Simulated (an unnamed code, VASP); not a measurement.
# Ga8Sb5P3 (GaP0.40Sb0.60, zinc blende): VASP beside the unnamed code

Wanted: the spread between two codes on one cell, functional and k mesh. The cell is invented: As first built, before any earlier steps moved the atoms or strained the cell (in the runner's words): 1x2x2 conventional cells of the GaSb type (32 atoms: 6 P, 16 Ga, 10 Sb); Sb/P share their sites, the best of 600 random draws by like-pair counts in two shells; start lattice by linear mixing of the end members' cells; atoms moved at random by 0.02 A. It may not be a known or stable phase. Of the first pair: The structure shown is the start of the unnamed-code relaxation below; VASP solves that cell, so the two are compared at the walk's first step.

Main program and level: unnamed code; plane waves, with VASP 6.6.1 beside it; PBE and LDA.

## 1. The starting structure

The cell holds 32 atoms: 6 P, 16 Ga and 10 Sb. Cell: a = 5.851 Å, b = 11.702 Å, c = 11.702 Å, α = 90.0°, β = 90.0°, γ = 90.0°. It derives from GaSb (GaSb type, space group 216), repeated 1×2×2. As first built, before any earlier steps moved the atoms or strained the cell (in the runner's words): 1x2x2 conventional cells of the GaSb type (32 atoms: 6 P, 16 Ga, 10 Sb); Sb/P share their sites, the best of 600 random draws by like-pair counts in two shells; start lattice by linear mixing of the end members' cells; atoms moved at random by 0.02 A.

## 2. The unnamed code: relaxation, PBE

The unnamed code runs on its default PAW (the set named soft_2) files.

The two programs are compared at the cell with which this relaxation starts, whose forces are those of its first step.

Input file input.yaml:

```yaml
crystal:
  lattice:
    - [5.851, 0.0, 0.0]
    - [0.0, 11.702, 0.0]
    - [0.0, 0.0, 11.702]
  atoms:
    - { symbol: P, position: [0.74089, 0.12603, 0.12457] }
    - { symbol: P, position: [0.74486, 0.37619, 0.37492] }
    - { symbol: P, position: [0.26008, 0.8712, 0.12363] }
    - { symbol: P, position: [0.25017, 0.62435, 0.87611] }
    - { symbol: P, position: [0.75304, 0.62582, 0.62511] }
    - { symbol: P, position: [0.74763, 0.87531, 0.87653] }
    - { symbol: Ga, position: [0.00042, 0.99641, 0.00289] }
    - { symbol: Ga, position: [0.99831, 0.25151, 0.24915] }
    - { symbol: Ga, position: [0.50371, 0.99944, 0.25256] }
    - { symbol: Ga, position: [0.50448, 0.24891, 0.99502] }
    - { symbol: Ga, position: [0.0012, 0.99832, 0.50169] }
    - { symbol: Ga, position: [0.00131, 0.24937, 0.74839] }
    - { symbol: Ga, position: [0.49711, 0.00252, 0.75166] }
    - { symbol: Ga, position: [0.49928, 0.25056, 0.50158] }
    - { symbol: Ga, position: [0.99939, 0.49692, 0.00285] }
    - { symbol: Ga, position: [0.99892, 0.74896, 0.25006] }
    - { symbol: Ga, position: [0.49675, 0.49816, 0.25039] }
    - { symbol: Ga, position: [0.4976, 0.75075, 0.00071] }
    - { symbol: Ga, position: [0.0068, 0.49956, 0.50018] }
    - { symbol: Ga, position: [0.99819, 0.75206, 0.75086] }
    - { symbol: Ga, position: [0.50136, 0.50326, 0.75052] }
    - { symbol: Ga, position: [0.50099, 0.74779, 0.49704] }
    - { symbol: Sb, position: [0.24831, 0.1252, 0.37316] }
    - { symbol: Sb, position: [0.24679, 0.37633, 0.12406] }
    - { symbol: Sb, position: [0.24807, 0.12445, 0.87316] }
    - { symbol: Sb, position: [0.25302, 0.37748, 0.62682] }
    - { symbol: Sb, position: [0.75534, 0.12166, 0.62659] }
    - { symbol: Sb, position: [0.74963, 0.3774, 0.87394] }
    - { symbol: Sb, position: [0.25288, 0.6281, 0.37611] }
    - { symbol: Sb, position: [0.75059, 0.6248, 0.12598] }
    - { symbol: Sb, position: [0.74953, 0.8731, 0.37616] }
    - { symbol: Sb, position: [0.25589, 0.87578, 0.62696] }
kpoints:
  mp_grid: { grid: [3, 2, 2], shift: [0.0, 0.5, 0.5] }
hamiltonian:
  xc: pbe
scf:
  occupations: { method: fermi_dirac, width: 0.01 }
output:
  forces: true
  stress: true
relax:
  f_tol: 0.02
  max_steps: 45
  cell: { stress_tol: 0.1 }
```

Started as:

```
> dft run input.yaml --threads 8 --pin off --max-ram 15360MiB --backend cpu --events-out ev --progress --plain --runs-dir out
```

Numbers of over 12 decimals in the logs are rounded to 6 here.

Log:

```text
The last accepted step is kept in <dir> (removed where the run ends without a failure and the disk answers)
Engine: dft, aarch64-unknown-linux-gnu
Pseudopotentials: kind: paw
Pseudopotential: P, paw, valence charge 5, recommended cutoff 420 eV (normal), P.paw
Pseudopotential: Ga, paw, valence charge 13, recommended cutoff 420 eV (normal), Ga.paw
Pseudopotential: Sb, paw, valence charge 15, recommended cutoff 420 eV (normal), Sb.paw
Functional definition: PBE
  parameter kappa = 0.804
  parameter beta = 0.066725
  exchange = pbe_x(kappa = kappa, mu = beta*pi^2/3)
  correlation = pbe_c(beta = beta)
Crystal: 32 atoms, lattice volume = 801.217 Å³
Basis set: ecut = 420 eV, 15715 PW (Γ), exchange–correlation on 80×160×160 points (8 copies of the dense FFT grid, shifted against one another)
Bands: 233, of which v1, the nominal top of the filled ones, is band 194 counted from 1 (193 counted from 0)
Symmetry: 1 space group operations
Space group: P1 (ITA 1), of the structure as read, at distance tolerance 9.3e-5 Å
k-points: 6 of 12 (time reversal used)
Non-local potential: P, projectors of the file, l = 0: 2, l = 1: 2, l = 2: 2
Non-local potential: Ga, projectors of the file, l = 0: 2, l = 1: 2, l = 2: 3, l = 3: 1
Non-local potential: Sb, projectors of the file, l = 0: 2, l = 1: 2, l = 2: 2, l = 3: 2
PAW form: soft (Blöchl's): semilocal exchange-correlation on the pseudo side does not see the compensation charge
PAW one-centre angular grid: P, 110 points (default); XC on 64 Gauss nodes
PAW one-centre angular grid: Ga, 590 points (default); XC on 64 Gauss nodes
PAW one-centre angular grid: Sb, 590 points (default); XC on 64 Gauss nodes
Initial density: superposition of atomic densities (neutral atoms: chi_scale 0, normalization atom), corrected by the library's trained network
Initial wavefunctions: pseudopotential atomic-orbital guess
Functional: x = pbe(κ = 0.804, μ = 0.219515), c = pbe(β = 0.066725)
SCF iter   1: F=—  HF=-129910.705478 eV  |F-HF|=—  |Δ(HF+E_count)|=         —  Δρ=1.36e-3  dr2=2.88e-2  ethr=1.77e-3  ⟨swp⟩=7.3  Hψ=5606  notcnv=0  defer=8
preconditioner: auto → Resta (q_TF=auto, 2.418 Å⁻¹)  ε∞=3.6  [insulator: Δε(μ)=0.990 eV  Ē_g=13.747 eV  σ=0.010 eV  W_gap=1.00  n_scr=192 (ndim 8)  ℏωp=22.3 eV  f_vac=0.056  D(μ)=0.00/eV (n_scr^D=0)  ε∞_Penn≈3.6]
SCF iter   2: F=—  HF=-129910.666569 eV  |F-HF|=—  |Δ(HF+E_count)|=   3.89e-2  Δρ=7.78e-4  dr2=7.03e-3  ethr=7.41e-6  ⟨swp⟩=3.0  Hψ=2759  notcnv=0  defer=194
SCF iter   3: F=—  HF=-129910.667060 eV  |F-HF|=—  |Δ(HF+E_count)|=   4.91e-4  Δρ=4.08e-4  dr2=2.23e-3  ethr=1.81e-6  ⟨swp⟩=2.0  Hψ=2108  notcnv=0  defer=194
SCF iter   4: F=—  HF=-129910.667943 eV  |F-HF|=—  |Δ(HF+E_count)|=   8.83e-4  Δρ=1.35e-4  dr2=3.30e-4  ethr=5.74e-7  ⟨swp⟩=2.0  Hψ=2108  notcnv=0  defer=194
SCF iter   5: F=—  HF=-129910.668119 eV  |F-HF|=—  |Δ(HF+E_count)|=   1.76e-4  Δρ=7.12e-5  dr2=4.44e-5  ethr=8.49e-8  ⟨swp⟩=2.0  Hψ=2068  notcnv=0  defer=194
SCF iter   6: F=—  HF=-129910.667886 eV  |F-HF|=—  |Δ(HF+E_count)|=   2.33e-4  Δρ=2.41e-5  dr2=1.26e-5  ethr=1.14e-8  ⟨swp⟩=2.3  Hψ=2372  notcnv=0  defer=194
SCF iter   7: F=—  HF=-129910.667889 eV  |F-HF|=—  |Δ(HF+E_count)|=   2.60e-6  Δρ=8.48e-6  dr2=1.36e-6  ethr=3.24e-9  ⟨swp⟩=2.0  Hψ=2278  notcnv=0  defer=194
SCF iter   8: F=—  HF=-129910.667890 eV  |F-HF|=—  |Δ(HF+E_count)|=   1.20e-6  Δρ=3.54e-6  dr2=1.37e-7  ethr=3.50e-10  ⟨swp⟩=3.0  Hψ=2189  notcnv=0  defer=194
SCF iter   9: F=-129910.667890 eV  HF=-129910.667890 eV  |F-HF|=6.88e-9  |Δ(HF+E_count)|=   6.06e-8  Δρ=1.22e-6  dr2=1.49e-8  ethr=2.58e-11  ⟨swp⟩=4.0  Hψ=4577  notcnv=0
SCF 1 converged in 9 iterations: F = -129910.667890 eV  dr2 = 1.49e-8
  greatest PAW one-centre occupation: 0.995 electrons in one spin orbital (limit 2), on the Sb atom at site 28 (counted from 0), in its partial waves of l = 2
relax step   1: F+E_penalty+E_count = -129910.66788988 eV  Δ(F+E_penalty+E_count) = +0.000e0 eV  max|allowed force component| = 2.155e0 eV/Å  Δτ_max = 0.0000 Å  P = +4.347 GPa  Ω = 801.217 Å³  (9 SCF iters, dr2 threshold 1.00e-7 eV, accepted)
[...]
relax step   4: F+E_penalty+E_count = -129914.24816893 eV  Δ(F+E_penalty+E_count) = -5.184e-2 eV  max|allowed force component| = 4.190e-2 eV/Å  Δτ_max = 0.0263 Å  P = +0.010 GPa  Ω = 838.978 Å³  energy of the carried Pulay correction = -8.546e-3 eV  (6 SCF iters, dr2 threshold 2.85e-6 eV, accepted)
[...]
relax step   5: F+E_penalty+E_count = -129914.25126803 eV  Δ(F+E_penalty+E_count) = -3.099e-3 eV  max|allowed force component| = 7.883e-3 eV/Å  Δτ_max = 0.0108 Å  P = -0.002 GPa  Ω = 839.170 Å³  energy of the carried Pulay correction = -8.588e-3 eV  (6 SCF iters, dr2 threshold 1.10e-7 eV, accepted)
[...]
relax step   6: F+E_penalty+E_count = -129914.25951994 eV  Δ(F+E_penalty+E_count) = -8.252e-3 eV  max|allowed force component| = 7.891e-3 eV/Å  Δτ_max = 0.0000 Å  P = -0.004 GPa  Ω = 839.170 Å³  stress off target by 7.05e-3 GPa  SCF on the basis re-selected at this cell (its energy is not comparable with the rows above)  (8 SCF iters)
basis re-selected at this cell: Δ(F+E_penalty+E_count) = -8.252e-3 eV, ΔP = -0.002 GPa vs the last step (what re-selecting the basis moved, of the pressure what is left beyond the Pulay correction that the steps carried, after the strain that the cell walked since its last selection, with what the two solves' SCF thresholds leave and, on support functions, any second-order correction that the steps lacked; it is no m [...]
SCF converged after 8 iterations
Free energy (F): -129914.259520 eV
Harris-Foulkes:  -129914.259520 eV  (|F-HF|=2.76e-10)
Internal energy: -129914.259520 eV  (E = F + TS)
E sigma→0 (E₀):  -129914.259520 eV
Fermi energy:    7.636990 eV
--- Per-component energies (eV) ---
  E_band       = -3067.109212
  E_kinetic    = 4330.129451
  E_local      = -53212.979095  (includes V_loc(G=0)·N_el)
  E_nonlocal   = 10623.870792
  E_hartree    = 24510.728236
  E_xc         = -2848.845767
  E_vxc        = -2241.801000  (∫ρ·V_xc dr)
  E_paw        = -81000.452111  (= ΣΔE_a)
  E_vpaw       = -11587.784637  (= ΣTr[D̂ρ^β])
  E_aug_tail   = -0.001825  (compensation charges beyond the density's cutoff)
  E_ewald      = -32316.709200
  E_smearing   = -0.000000  (= −TS)
  E_closure    = 0.000000  (closes the sum)
  Σ components = -129914.259520   (vs F -129914.259520, Δ=0.00e0)
--- Forces (eV/Å), atoms counted from 1 ---
  atom   1  P     -0.00103519    -0.00221131     0.00419923
  atom   2  P     -0.00622698    -0.00605113     0.00557267
  atom   3  P     -0.00283332     0.00022951    -0.00596952
  atom   4  P     -0.00204858     0.00542266     0.00014506
  atom   5  P     -0.00105601    -0.00421926     0.00299952
  atom   6  P      0.00172821    -0.00217325     0.00110048
  atom   7  Ga    -0.00248453     0.00393035    -0.00200962
  atom   8  Ga     0.00723302     0.00260607    -0.00194056
  atom   9  Ga     0.00004301    -0.00164939    -0.00065136
  atom  10  Ga     0.00080022    -0.00289793     0.00417980
  atom  11  Ga    -0.00025626     0.00176725    -0.00095379
  atom  12  Ga     0.00044977     0.00103548    -0.00125800
  atom  13  Ga    -0.00345904    -0.00315070     0.00306540
  atom  14  Ga     0.00477120     0.00187341    -0.00134574
  atom  15  Ga     0.00401547     0.00309014    -0.00546480
  atom  16  Ga     0.00480115     0.00450977    -0.00236994
  atom  17  Ga     0.00399350    -0.00353603     0.00282172
  atom  18  Ga     0.00116671    -0.00329572     0.00342598
  atom  19  Ga     0.00702288     0.00251099    -0.00380518
  atom  20  Ga    -0.00265381     0.00155992    -0.00355070
  atom  21  Ga     0.00076681     0.00042187     0.00097146
  atom  22  Ga     0.00113640    -0.00318059     0.00340885
  atom  23  Sb    -0.00185622     0.00373758    -0.00193793
  atom  24  Sb    -0.00347747     0.00368745    -0.00090783
  atom  25  Sb    -0.00032294     0.00735886    -0.00027370
  atom  26  Sb    -0.00287447     0.00208529    -0.00368287
  atom  27  Sb    -0.00097845    -0.00053866     0.00027523
  atom  28  Sb     0.00056457    -0.00298940     0.00433585
  atom  29  Sb    -0.00199026     0.00132121    -0.00323943
  atom  30  Sb    -0.00441851    -0.00728593     0.00786464
  atom  31  Sb     0.00063949    -0.00470882     0.00288676
  atom  32  Sb    -0.00115941     0.00073974    -0.00789114
  max |Σ_I F_I| component: 9.26e-7 eV/Å
--- Stress (GPa, compression-positive) ---
       -0.003271      -0.000827       0.001037
       -0.000827      -0.003881       0.002659
        0.001037       0.002659      -0.003971
  P = ⅓ Tr σ = -0.0037 GPa (-0.037 kbar)
--- Relaxed structure (5 steps of the walk, 5 accepted, 1 SCFs on fresh bases) ---
  F+E_penalty+E_count = -129914.25951994 eV   max|allowed force component| = 7.891e-3 eV/Å   (the final SCF, on the basis selected at the relaxed cell)
  cell:  # Å, volume = 839.1703 Å³
    - [5.929039, -0.000730528, 0.000711538]
    - [-0.00146106, 11.896876, -0.00795365]
    - [0.00142308, -0.00795365, 11.896879]
  atoms:
    - { symbol: P, position: [0.748999, 0.117371, 0.125021] }
    - { symbol: P, position: [0.750254, 0.375458, 0.374782] }
    - { symbol: P, position: [0.249130, 0.877414, 0.115053] }
    - { symbol: P, position: [0.249053, 0.635188, 0.872811] }
    - { symbol: P, position: [0.748967, 0.625194, 0.632850] }
    - { symbol: P, position: [0.748397, 0.867909, 0.882342] }
    - { symbol: Ga, position: [-0.019765, 0.988960, 0.0082235] }
    - { symbol: Ga, position: [0.960112, 0.248728, 0.248565] }
    - { symbol: Ga, position: [0.492723, 0.998124, 0.228520] }
    - { symbol: Ga, position: [0.521038, 0.238795, 1.010701] }
    - { symbol: Ga, position: [0.00955927, 0.998629, 0.499645] }
    - { symbol: Ga, position: [0.0094795, 0.250606, 0.751545] }
    - { symbol: Ga, position: [0.521896, -0.012947, 0.763187] }
    - { symbol: Ga, position: [0.512777, 0.260771, 0.489401] }
    - { symbol: Ga, position: [1.030009, 0.512123, -0.00978469] }
    - { symbol: Ga, position: [1.029893, 0.760053, 0.238064] }
    - { symbol: Ga, position: [0.517352, 0.491129, 0.259134] }
    - { symbol: Ga, position: [0.477997, 0.758909, -0.00869417] }
    - { symbol: Ga, position: [-0.039868, 0.501616, 0.501564] }
    - { symbol: Ga, position: [0.980178, 0.742029, 0.761254] }
    - { symbol: Ga, position: [0.492695, 0.521727, 0.752138] }
    - { symbol: Ga, position: [0.520976, 0.739449, 0.511374] }
    - { symbol: Sb, position: [0.250433, 0.127437, 0.365932] }
    - { symbol: Sb, position: [0.249250, 0.372237, 0.126840] }
    - { symbol: Sb, position: [0.251047, 0.116680, 0.882990] }
    - { symbol: Sb, position: [0.250567, 0.384269, 0.622790] }
    - { symbol: Sb, position: [0.748512, 0.124603, 0.625596] }
    - { symbol: Sb, position: [0.749878, 0.381144, 0.876379] }
    - { symbol: Sb, position: [0.249048, 0.623376, 0.377954] }
    - { symbol: Sb, position: [0.750961, 0.629675, 0.120526] }
    - { symbol: Sb, position: [0.749838, 0.873854, 0.369101] }
    - { symbol: Sb, position: [0.251154, 0.867192, 0.633556] }
```

Elapsed: 2.8 min, on 8 threads of Arm Neoverse V2, shared host; peak memory 4.9 GiB.

## 3. VASP: single point, PBE, start cell, pair 1

The same cell, functional, mesh and smearing now go to VASP, with its own data sets.

Lines of VASP's logs that name or quote its potential files are left out.

Input file INCAR:

```
SYSTEM = Ga8Sb5P3
PREC = Accurate
ENCUT = 400
EDIFF = 1E-06
NELM = 120
ISMEAR = -1
SIGMA = 0.01
LREAL = Auto
ALGO = Normal
GGA = PE
NBANDS = 168
LORBIT = 11
LWAVE = .FALSE.
LCHARG = .FALSE.
ISIF = 2
ISYM = 0
LASPH = .TRUE.
GGA_COMPAT = .FALSE.
EFERMI = MIDGAP
KPAR = 4
```

Input file POSCAR:

```
Ga8Sb5P3
1.0
    5.8510000000      0.0000000000      0.0000000000
    0.0000000000     11.7020000000      0.0000000000
    0.0000000000      0.0000000000     11.7020000000
P Ga Sb
6 16 10
Direct
    0.7408819005      0.1260297385      0.1245684498
    0.7448641258      0.3761921039      0.3749188173
    0.2600752008      0.8712015040      0.1236284396
    0.2501623654      0.6243462656      0.8761066484
    0.7530336695      0.6258160998      0.6251068193
    0.7476328833      0.8753119125      0.8765339258
    0.0004272774      0.9964108699      0.0028883951
    0.9983079815      0.2515125620      0.2491539908
    0.5037087677      0.9994359938      0.2525636643
    0.5044778670      0.2489061699      0.9950179457
    0.0011963767      0.9983165271      0.5016920185
    0.0013160144      0.2493676295      0.7483934370
    0.4971116049      0.0025209366      0.7516578363
    0.4992821740      0.2505640062      0.5015809263
    0.9993847206      0.4969236028      0.0028542130
    0.9989232610      0.7489574432      0.2500598188
    0.4967526918      0.4981627072      0.2503930952
    0.4976072466      0.7507520082      0.0007092805
    0.0068022560      0.4995641771      0.5001794565
    0.9981883439      0.7520594770      0.7508631003
    0.5013672876      0.5032558537      0.7505212784
    0.5009912835      0.7477867031      0.4970432405
    0.2483165271      0.1252008204      0.3731584345
    0.2467954196      0.3763288327      0.1240642625
    0.2480772518      0.1244488122      0.8731584345
    0.2530165784      0.3774824816      0.6268159289
    0.7553409674      0.1216629636      0.6265937447
    0.7496325414      0.3773970261      0.8739360793
    0.2528798496      0.6280977611      0.3761066484
    0.7505896428      0.6247991796      0.1259784652
    0.7495299949      0.8730986156      0.3761579217
    0.2558878824      0.8757819176      0.6269612032
```

Input file KPOINTS:

```
Points of the shifted mesh
12
Reciprocal
 0.0000000000  0.2500000000  0.2500000000 1
 0.0000000000  0.2500000000  0.7500000000 1
 0.0000000000  0.7500000000  0.2500000000 1
 0.0000000000  0.7500000000  0.7500000000 1
 0.3333333333  0.2500000000  0.2500000000 1
 0.3333333333  0.2500000000  0.7500000000 1
 0.3333333333  0.7500000000  0.2500000000 1
 0.3333333333  0.7500000000  0.7500000000 1
 0.6666666667  0.2500000000  0.2500000000 1
 0.6666666667  0.2500000000  0.7500000000 1
 0.6666666667  0.7500000000  0.2500000000 1
 0.6666666667  0.7500000000  0.7500000000 1
```

The projector-augmented-wave data sets are P, Ga_d and Sb (PBE family, release 64).

Started as:

```
> mpirun -np 4 vasp_std
```

Log:

```text
[banner, memory and clock lines left out]
running    4 mpi-ranks, on    1 nodes
[...]
LDA part: xc-table for (Slater+PW92), standard interpolation
 POSCAR, INCAR and KPOINTS ok, starting setup
[...]
entering main loop
       N       E                     dE             d eps       ncg     rms          rms(c)
DAV:   1     0.298518579470E+04    0.29852E+04   -0.10066E+05  4112   0.198E+03
DAV:   2     0.467203235149E+03   -0.25180E+04   -0.24620E+04  4440   0.565E+02
DAV:   3    -0.594217117289E+02   -0.52662E+03   -0.47948E+03  4640   0.191E+02
DAV:   4    -0.122564194062E+03   -0.63142E+02   -0.61808E+02  5064   0.619E+01
[...]
DAV:  15    -0.123350433383E+03   -0.40098E-05   -0.29327E-05  4712   0.338E-02    0.354E-03
DAV:  16    -0.123350434450E+03   -0.10675E-05   -0.35433E-06  3256   0.244E-02    0.171E-03
DAV:  17    -0.123350435222E+03   -0.77156E-06   -0.16164E-06  2696   0.975E-03
   1 F= -.12335044E+03 E0= -.12335044E+03  d E =-.704715E-22
```

Hardware: 4 MPI ranks of Intel Xeon Platinum 8259CL at 2.50GHz (Skylake/Cascade Lake), shared host.

OUTCAR, selected parts (step 3):

```text
  Total       21.0399091     21.7184392     21.1709127      0.2432046      0.6233917      1.6567963
  in kB       42.0730655     43.4299079     42.3350305      0.4863312      1.2465834      3.3130608
  external PRESSURE =      42.6126680 kB  Pullay stress =       0.0000000 kB

 POSITION                                       TOTAL-FORCE (eV/Angst)
 -----------------------------------------------------------------------------------
      4.33490      1.47480      1.45770         0.363341     -0.191891      0.044780
      4.35820      4.40220      4.38730         0.187542     -0.089170      0.086234
      1.52170     10.19480      1.44670        -0.474511      0.344313      0.258159
      1.46370      7.30610     10.25220        -0.139381      0.162293     -0.010098
      4.40600      7.32330      7.31500        -0.089325     -0.019517     -0.003125
      4.37440     10.24290     10.25720        -0.064397     -0.054801      0.032295
      0.00250     11.66000      0.03380        -0.820131     -0.709122      0.805706
      5.84110      2.94320      2.91560        -2.079476     -0.066391      0.035374
      2.94720     11.69540      2.95550        -0.127310      0.071161     -2.170794
      2.95170      2.91270     11.64370         0.481196     -0.779288      1.372043
      0.00700     11.68230      5.87080         0.205967     -0.036778     -0.279164
      0.00770      2.91810      8.75770        -0.107416      0.306247      0.102589
      2.90860      0.02950      8.79590         1.254052     -1.202188      0.899175
      2.92130      2.93210      5.86950         1.060244      0.693176     -0.951059
[...]
-----------------------------------------------------------------------------------
    total drift:                                0.000791      0.002333      0.003673

  FREE ENERGIE OF THE ION-ELECTRON SYSTEM (eV)
  ---------------------------------------------------
  free  energy   TOTEN  =      -123.3504352218 eV

  energy  without entropy=     -123.3504352218  energy(sigma->0) =     -123.35043522

[... 3 further parts left out ...]
[key lines of the parts left out:]
E-fermi :   5.4406
```

The run ends at a pressure of 4.26 GPa, with forces up to 2.2 eV/Å.

[end of part 1 of 2]

[Lines on the potential files, build, host, timing and source positions are cut from VASP's logs without a mark.]

[Logs are printed without paths, hosts, clocks, repeated set-up lines and the standing remarks that a program may print on its own settings, such as how far it seeks lower states.]

[Hosts, paths, dates, database ids (printed as entryN), source tags and the programs' standing remarks are cut or masked in the printed files.]

[VASP runs that did not converge can be left out without a line of their own.]
